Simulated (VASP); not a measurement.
Set up this calculation in VASP 6.6.1, as the native input.

| Quantity | Value |
| --- | --- |
| Task | relaxation of cell and atoms |
| Functional | LDA |
| Potentials or basis | VASP PAW LDA potentials, release 64 (B, Ru_pv) |
| Cutoff | 600 eV |
| k mesh | 14 × 8 × 10 |
| Occupations | methfessel-paxton, width 0.1 eV |
| Spin | no spin polarisation |
| Further INCAR settings | ALGO = Normal; EDIFF = 1e-07; IBRION = 2; EDIFFG = -0.005; NSW = 90; ISIF = 3 |

The structure of B2Ru lies in POSCAR:

```
B2Ru                                    
1.0
    2.8322865691      0.0000000000      0.0000000000
    0.0000000000      4.5999271639      0.0000000000
    0.0000000000      0.0000000000      4.0041207995
  B               Ru            
     4     2
Direct
     1.0000000000000000    0.8043088723739626    0.3629238195835726
     1.0000000000000000    0.1956911276260373    0.3629238195835726
     0.5000000000000000    0.3043088723739628    0.6370761804164274
     0.5000000000000000    0.6956911276260374    0.6370761804164274
     1.0000000000000000    0.0000000000000000    0.8490490399607553
     0.5000000000000000    0.5000000000000000    0.1509509600392446
```

These files were run (other wordings do the same):

INCAR

```
PREC = Accurate
ENCUT = 600
EDIFF = 1E-7
ISMEAR = 1
SIGMA = 0.1
LREAL = False
LASPH = True
NELM = 80
ALGO = Normal
ISIF = 3
LWAVE = False
LCHARG = False
GGA = CA
IBRION = 2
NSW = 90
EDIFFG = -0.005
KPAR = 2
```

KPOINTS

```
Automatic mesh
0
Gamma
  14 8 10
```

Potentials or basis: VASP PAW LDA potentials, release 64 (B, Ru_pv).

The run is started by

```console
$ cat potpaw_LDA.64/B/POTCAR potpaw_LDA.64/Ru_pv/POTCAR > POTCAR
$ mpirun -np 2 vasp_std > vasp.out
```

Results of the run:

```json
{"Energy gained by relaxing": "0.0 meV/atom", "Ionic steps": "3", "Pressure after relaxing": "0.0 GPa", "Band gap on the k mesh": "none (metal or under the smearing width)"}
```

It took 3.7 min on 2 MPI ranks on Intel(R) Xeon(R) Platinum 8488C (Sapphire Rapids) (shared host), peak memory 0.39 GiB a rank.
